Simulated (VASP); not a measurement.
# BaTaO3 (Pm-3m) in VASP: a series of runs

BaTaO3 is run at these levels: PBEsol; tasks: single point.

All numbers are computed with VASP 6.6.1; they aren't measurements. Logs are shortened: lines on timing, memory, paths and dates and some standing lists are left out, and cuts for length are marked.

## 1. The cell of the first run

It takes space group Pm-3m (No. 221, cubic). The conventional cell has a = 4.131 Å, b = 4.131 Å, c = 4.131 Å, α = 90.00°, β = 90.00°, γ = 90.00°. Ba (site symmetry m-3m) has 12 O at 2.92 Å and 8 Ta at 3.58 Å within 3.8 Å. Ta (site symmetry m-3m) has 6 O at 2.07 Å within 2.7 Å. Within 2.7 Å of O (site symmetry 4/mmm) lie 2 Ta at 2.07 Å.

## 2. Single point, PBEsol

INCAR

```
  PREC = Accurate
  ENCUT = 700
  EDIFF = 1E-6
  ISMEAR = 0
  SIGMA = 0.1
  LREAL = False
  LASPH = True
  NELM = 120
  ALGO = Normal
  ISIF = 2
  LWAVE = False
  LCHARG = True
  GGA = PS
  LELF = True
  LVHAR = True
  NBANDS = 28
  GGA_COMPAT = False
```

KPOINTS

```
Automatic mesh
0
Gamma
  6 6 6
```

POSCAR

```
BaTaO3
1.0
    4.1308460000      0.0000000000      0.0000000000
    0.0000000000      4.1308460000      0.0000000000
    0.0000000000      0.0000000000      4.1308460000
Ba Ta O
1 1 3
Direct
    0.0000000000      0.0000000000      0.0000000000
    0.5000000000      0.5000000000      0.5000000000
    0.0000000000      0.5000000000      0.5000000000
    0.5000000000      0.0000000000      0.5000000000
    0.5000000000      0.5000000000      0.0000000000
```

Potentials or basis: VASP PAW PBE potentials, release 64 (Ba_sv, Ta_sv_GW, O).

Command:

```console
> cat potpaw_PBE.64/Ba_sv/POTCAR potpaw_PBE.64/Ta_sv_GW/POTCAR potpaw_PBE.64/O/POTCAR > POTCAR
> mpirun -np 1 vasp_std > vasp.out
```

OUTCAR:

```text
PREC = Accurate
   ENCUT = 700
   EDIFF = 1E-6
   ISMEAR = 0
   LREAL = False
   LASPH = True
   NELM = 120
   ISIF = 2
   GGA = PS

 ion  position               nearest neighbor table
   1  0.000  0.000  0.000-   3 2.92   4 2.92   5 2.92   3 2.92   4 2.92   3 2.92   5 2.92   3 2.92
                             4 2.92   5 2.92   4 2.92   5 2.92   2 3.58   2 3.58   2 3.58   2 3.58
   2  0.500  0.500  0.500-   3 2.07   4 2.07   5 2.07   5 2.07   4 2.07   3 2.07   1 3.58   1 3.58
                             1 3.58   1 3.58   1 3.58   1 3.58   1 3.58   1 3.58
   3  0.000  0.500  0.500-   2 2.07   2 2.07   1 2.92   1 2.92   1 2.92   1 2.92
   4  0.500  0.000  0.500-   2 2.07   2 2.07   1 2.92   1 2.92   1 2.92   1 2.92
   5  0.500  0.500  0.000-   2 2.07   2 2.07   1 2.92   1 2.92   1 2.92   1 2.92

  LATTYP: Found a simple cubic cell.
 ALAT       =     4.1308460000

  Lattice vectors:

 A1 = (   4.1308460000,   0.0000000000,   0.0000000000)
 A2 = (   0.0000000000,   4.1308460000,   0.0000000000)
 A3 = (   0.0000000000,   0.0000000000,   4.1308460000)

Analysis of symmetry for initial positions (statically):
=====================================================================
 Subroutine PRICEL returns:
 Original cell was already a primitive cell.

 Routine SETGRP: Setting up the symmetry group for a
 simple cubic supercell.

 Subroutine GETGRP returns: Found 48 space group operations
 (whereof 48 operations were pure point group operations)
 out of a pool of 48 trial point group operations.

The static configuration has the point symmetry O_h .

Analysis of symmetry for dynamics (positions and initial velocities):
=====================================================================
 Subroutine PRICEL returns:
 Original cell was already a primitive cell.

 Routine SETGRP: Setting up the symmetry group for a
 simple cubic supercell.

 Subroutine GETGRP returns: Found 48 space group operations
 (whereof 48 operations were pure point group operations)
 out of a pool of 48 trial point group operations.

The dynamic configuration has the point symmetry O_h .

 Subroutine INISYM returns: Found 48 space group operations
 (whereof 48 operations are pure point group operations),
 and found     1 'primitive' translations

----------------------------------------------------------------------------------------

                                     Primitive cell

  volume of cell :      70.4883

  direct lattice vectors                    reciprocal lattice vectors
     4.130846000  0.000000000  0.000000000     0.242081162  0.000000000  0.000000000
     0.000000000  4.130846000  0.000000000     0.000000000  0.242081162  0.000000000
     0.000000000  0.000000000  4.130846000     0.000000000  0.000000000  0.242081162

  length of vectors
     4.130846000  4.130846000  4.130846000     0.242081162  0.242081162  0.242081162

  position of ions in fractional coordinates (direct lattice)
     0.000000000  0.000000000  0.000000000
     0.500000000  0.500000000  0.500000000
     0.000000000  0.500000000  0.500000000
     0.500000000  0.000000000  0.500000000
     0.500000000  0.500000000  0.000000000

  ion indices of the primitive-cell ions
   primitive index   ion index
                 1           1
                 2           2
                 3           3
                 4           4
                 5           5

----------------------------------------------------------------------------------------

 KPOINTS: Automatic mesh

Automatic generation of k-mesh.
 Grid dimensions read from file:
 generate k-points for:    6    6    6

 Generating k-lattice:

  Cartesian coordinates                     Fractional coordinates (reciprocal lattice)
     0.040346860  0.000000000  0.000000000     0.166666667  0.000000000  0.000000000
     0.000000000  0.040346860  0.000000000     0.000000000  0.166666667  0.000000000
     0.000000000  0.000000000  0.040346860     0.000000000  0.000000000  0.166666667

  Length of vectors
     0.040346860  0.040346860  0.040346860

  Shift w.r.t. Gamma in fractional coordinates (k-lattice)
     0.000000000  0.000000000  0.000000000

 Subroutine IBZKPT returns following result:
 ===========================================

 Found     20 irreducible k-points:

 Following reciprocal coordinates:
            Coordinates               Weight
  0.000000  0.000000  0.000000      1.000000
  0.166667  0.000000  0.000000      6.000000
  0.333333  0.000000  0.000000      6.000000
  0.500000  0.000000  0.000000      3.000000
  0.166667  0.166667  0.000000     12.000000
  0.333333  0.166667  0.000000     24.000000
[... 12 lines left out ...]
  0.500000  0.500000  0.333333      6.000000
  0.500000  0.500000  0.500000      1.000000
   k-points           NKPTS =     20   k-points in BZ     NKDIM =     20   number of bands    NBANDS=     28
   number of dos      NEDOS =    301   number of ions     NIONS =      5
   total plane-waves  NPLWV =  46656
   dimension x,y,z NGX =    36 NGY =   36 NGZ =   36
   dimension x,y,z NGXF=    72 NGYF=   72 NGZF=   72
   ions per type =               1   1   3
   NGX,Y,Z   is equivalent  to a cutoff of  14.49, 14.49, 14.49 a.u.
   NGXF,Y,Z  is equivalent  to a cutoff of  28.98, 28.98, 28.98 a.u.
 SYSTEM =  unknown system
   PREC   = accura    normal or accurate (medium, high low for compatibility)
   ISTART =      0    job   : 0-new  1-cont  2-samecut
   ICHARG =      2    charge: 1-file 2-atom 10-const
   ISPIN  =      1    spin polarized calculation?
   LNONCOLLINEAR =      F non collinear calculations
   LSORBIT =      F    spin-orbit coupling
   LASPH  =      T    aspherical Exc in radial PAW
   ENCUT  =  700.0 eV  51.45 Ry    7.17 a.u.   8.91  8.91  8.91*2*pi/ulx,y,z
   NELM   =    120;   NELMIN=  2; NELMDL= -5     # of ELM steps
   EDIFF  = 0.1E-05   stopping-criterion for ELM
   LREAL  =      F    real-space projection
[... 7 lines left out ...]
   TEBEG  =    0.0;   TEEND  =   0.0 temperature during run
   PSTRESS=    0.0 pullay stress
   NELECT =      41.0000    total number of electrons
   NUPDOWN=      -1.0000    fix difference up-down
   EMIN   =  10.00;   EMAX   =-10.00  energy-range for DOS
   EFERMI =   0.00;   METHOD = LEGACY
   ISMEAR =     0;   SIGMA  =   0.10  broadening in eV -4-tet -1-fermi 0-gaus
   EFERMI_NEDOS =   21; number of points for ismear=-14 and -15
   IALGO  =     38    algorithm
   IMIX   =      4    mixing-type and parameters
     AMIX     =   0.40;   BMIX     =  1.00
     AMIX_MAG =   1.60;   BMIX_MAG =  1.00
  volume/ion in A,a.u.               =      14.10        95.14
  Fermi-wavevector in a.u.,A,eV,Ry     =   1.366565  2.582434 25.408896  1.867501
  Thomas-Fermi vector in A             =   2.492695
   LORBIT       =      0    0 simple, 1 ext, 2 COOP (PROOUT), +10 PAW based schemes
   GGA     = PS    functional components
   LHFCALC =     F    Hartree Fock is set to
   AEXX    =    0.0000 exact exchange contribution
   IVDW    =     0    specifies the selected vdW correction
   LEPSILON=     F    determine dielectric tensor
   LRPA    =     F    only Hartree local field effects (RPA)
 non-spin polarized calculation
 Gauss-broadening in eV      SIGMA  =   0.10
  energy-cutoff  :      700.00
  volume of cell :       70.49
 maximum number of plane-waves:      3016
 NGX is ok and might be reduce to    36
   NGX = 17   NGY = 17   NGZ = 17

 number of electron      40.9999985 magnetization

 Free energy of the ion-electron system (eV)
  ---------------------------------------------------
  ext. energy  EPLUGINS =         0.00000000
  ---------------------------------------------------
  free energy    TOTEN  =       -47.57862328 eV

  energy without entropy =      -47.57067477  energy(sigma->0) =      -47.57464903

 E-fermi :   7.3136     XC(G=0): -11.4506

 val. band max:        7.2475196603   @ k =   0.1667   0.1667   0.0000
 cond. band min:       7.3306867653   @ k =   0.1667   0.1667   0.1667
 fundamental gap:      0.0831671051
 Fermi energy:         7.3136386746

 k-point     1 :       0.0000    0.0000    0.0000
  band No.  band energies     occupation
      1     -62.5521      2.00000
      2     -29.0505      2.00000
      3     -29.0505      2.00000
      4     -29.0505      2.00000
      5     -21.2706      2.00000
      6     -13.2738      2.00000
[... 20 lines left out ...]
     27      10.6157      0.00000
     28      10.6157      0.00000

 k-point     2 :       0.1667    0.0000    0.0000
  band No.  band energies     occupation
      1     -62.5520      2.00000
      2     -29.0684      2.00000
      3     -29.0499      2.00000
      4     -29.0499      2.00000
      5     -21.2499      2.00000
      6     -13.2627      2.00000
[... 20 lines left out ...]
     27      10.6191      0.00000
     28      11.5227      0.00000

 k-point     3 :       0.3333    0.0000    0.0000
  band No.  band energies     occupation
      1     -62.5518      2.00000
      2     -29.1039      2.00000
      3     -29.0485      2.00000
      4     -29.0485      2.00000
      5     -21.2081      2.00000
      6     -13.3341      2.00000
[... 20 lines left out ...]
     27      11.1614      0.00000
     28      11.5500      0.00000

 k-point     4 :       0.5000    0.0000    0.0000
  band No.  band energies     occupation
      1     -62.5517      2.00000
      2     -29.1214      2.00000
      3     -29.0479      2.00000
      4     -29.0479      2.00000
      5     -21.1870      2.00000
      6     -13.3897      2.00000
[... 454 lines left out ...]
     27      12.2485      0.00000
     28      13.0360      0.00000

 k-point    19 :       0.5000    0.5000    0.3333
  band No.  band energies     occupation
      1     -62.5511      2.00000
      2     -29.1150      2.00000
      3     -29.1150      2.00000
      4     -29.0972      2.00000
      5     -21.1055      2.00000
      6     -12.3034      2.00000
[... 20 lines left out ...]
     27      12.5550      0.00000
     28      13.4298      0.00000

 k-point    20 :       0.5000    0.5000    0.5000
  band No.  band energies     occupation
      1     -62.5511      2.00000
      2     -29.1143      2.00000
      3     -29.1143      2.00000
      4     -29.1143      2.00000
      5     -21.0939      2.00000
      6     -12.0639      2.00000
[... 20 lines left out ...]
     27      13.2982      0.00000
     28      13.2982      0.00000

------------------------ aborting loop because EDIFF is reached ----------------------------------------

  FORCE on cell =-STRESS in cart. coord.  units (eV):
  Direction    XX          YY          ZZ          XY          YZ          ZX
  --------------------------------------------------------------------------------------
  -------------------------------------------------------------------------------------
  Total       -2.9831076     -2.9831076     -2.9831076      0.0000000      0.0000000     -0.0000000
  in kB      -67.8051198    -67.8051198    -67.8051198      0.0000000      0.0000000     -0.0000000
  external PRESSURE =     -67.8051198 kB  Pullay stress =       0.0000000 kB

 VOLUME and BASIS-vectors are now :
 -----------------------------------------------------------------------------
  energy-cutoff  :      700.00
  volume of cell :       70.49
      direct lattice vectors                 reciprocal lattice vectors
     4.130846000  0.000000000  0.000000000     0.242081162  0.000000000  0.000000000
     0.000000000  4.130846000  0.000000000     0.000000000  0.242081162  0.000000000
     0.000000000  0.000000000  4.130846000     0.000000000  0.000000000  0.242081162

 POSITION                                       TOTAL-FORCE (eV/Angst)
 -----------------------------------------------------------------------------------
      0.00000      0.00000      0.00000         0.000000      0.000000      0.000000
      2.06542      2.06542      2.06542         0.000000      0.000000      0.000000
      0.00000      2.06542      2.06542         0.000000      0.000000      0.000000
      2.06542      0.00000      2.06542         0.000000      0.000000      0.000000
      2.06542      2.06542      0.00000         0.000000      0.000000      0.000000
 -----------------------------------------------------------------------------------
    total drift:                                0.000000      0.000000      0.000000

  FREE ENERGIE OF THE ION-ELECTRON SYSTEM (eV)
  ---------------------------------------------------
  free  energy   TOTEN  =       -47.5786232844 eV

  energy  without entropy=      -47.5706747696  energy(sigma->0) =      -47.57464903
```

Run time: 78 s. Hardware: 1 thread of Intel Xeon Platinum 8259CL at 2.50GHz (Skylake/Cascade Lake), shared host; peak memory 0.25 GiB.

What came out:

| Property | Result |
| --- | --- |
| Free energy | -47.5786 eV |
| Pressure | -6.8 GPa |
| Band gap on the k mesh | zero (an odd number of electrons rules out a gap without spin polarisation) |

Levels at points of the mesh, in eV from the Fermi level:
```
           k point  band 17  band 18  band 19  band 20  band 21  band 22  band 23  band 24
(0.00, 0.00, 0.00)    -4.82    -4.09    -4.09    -4.09    -1.14    -1.14    -1.14     1.10
(0.50, 0.00, 0.00)    -5.69    -5.54    -4.50    -4.50    -0.77     1.54     1.54     2.96
(0.50, 0.50, 0.00)    -5.19    -4.72    -4.72    -3.89     1.55     1.55     2.47     2.86
(0.50, 0.50, 0.50)    -6.44    -3.81    -3.81    -3.81     2.46     2.46     2.46     2.89
```

Caveat: the cell stands under tension; the PAW data sets were made with another functional, which shifts forces and pressure a little; spin-orbit coupling is left out, which moves the levels of the heavy elements; an odd number of electrons without spin polarisation forces a metal; a magnetic or distorted state may lie lower.

## 3. Single point, PBEsol

INCAR

```
ALGO = Normal ; EDIFF = 1E-6
ENCUT = 700 ; GGA = PS
GGA_COMPAT = False ; ISIF = 2
ISMEAR = 0 ; LASPH = True
LCHARG = False ; LREAL = False
LWAVE = False ; NBANDS = 28
NELM = 120 ; PREC = Accurate
SIGMA = 0.1
```

KPOINTS

```
k-points
0
Gamma
  7 7 7
```

POSCAR is that of step 2.

Potentials or basis: VASP PAW PBE potentials, release 64 (Ba_sv, Ta_sv_GW, O).

Command:

```console
> cat potpaw_PBE.64/Ba_sv/POTCAR potpaw_PBE.64/Ta_sv_GW/POTCAR potpaw_PBE.64/O/POTCAR > POTCAR
> mpirun -np 1 vasp_std > vasp.out
```

Run time: 81 s. Hardware: 1 thread of AMD EPYC 7R13 (Zen 3), shared host; peak memory 0.22 GiB.

Results (log left out):

```yaml
Free_energy: -47.6085 eV
Pressure: -6.9 GPa
Band_gap_on_the_k_mesh: zero (an odd number of electrons rules out a gap without spin polarisation)
```

Levels at points of the mesh, in eV from the Fermi level:
| k point | band 18 | band 19 | band 20 | band 21 | band 22 | band 23 |
| --- | --- | --- | --- | --- | --- | --- |
| (0.00, 0.00, 0.00) | -4.12 | -4.12 | -4.12 | -1.17 | -1.17 | -1.17 |

Caveat: the cell stands under tension; the PAW data sets were made with another functional, which shifts forces and pressure a little; spin-orbit coupling is left out, which moves the levels of the heavy elements; an odd number of electrons without spin polarisation forces a metal; a magnetic or distorted state may lie lower.

The gap in the log of VASP goes by the Fermi energy; the results here count the filled bands.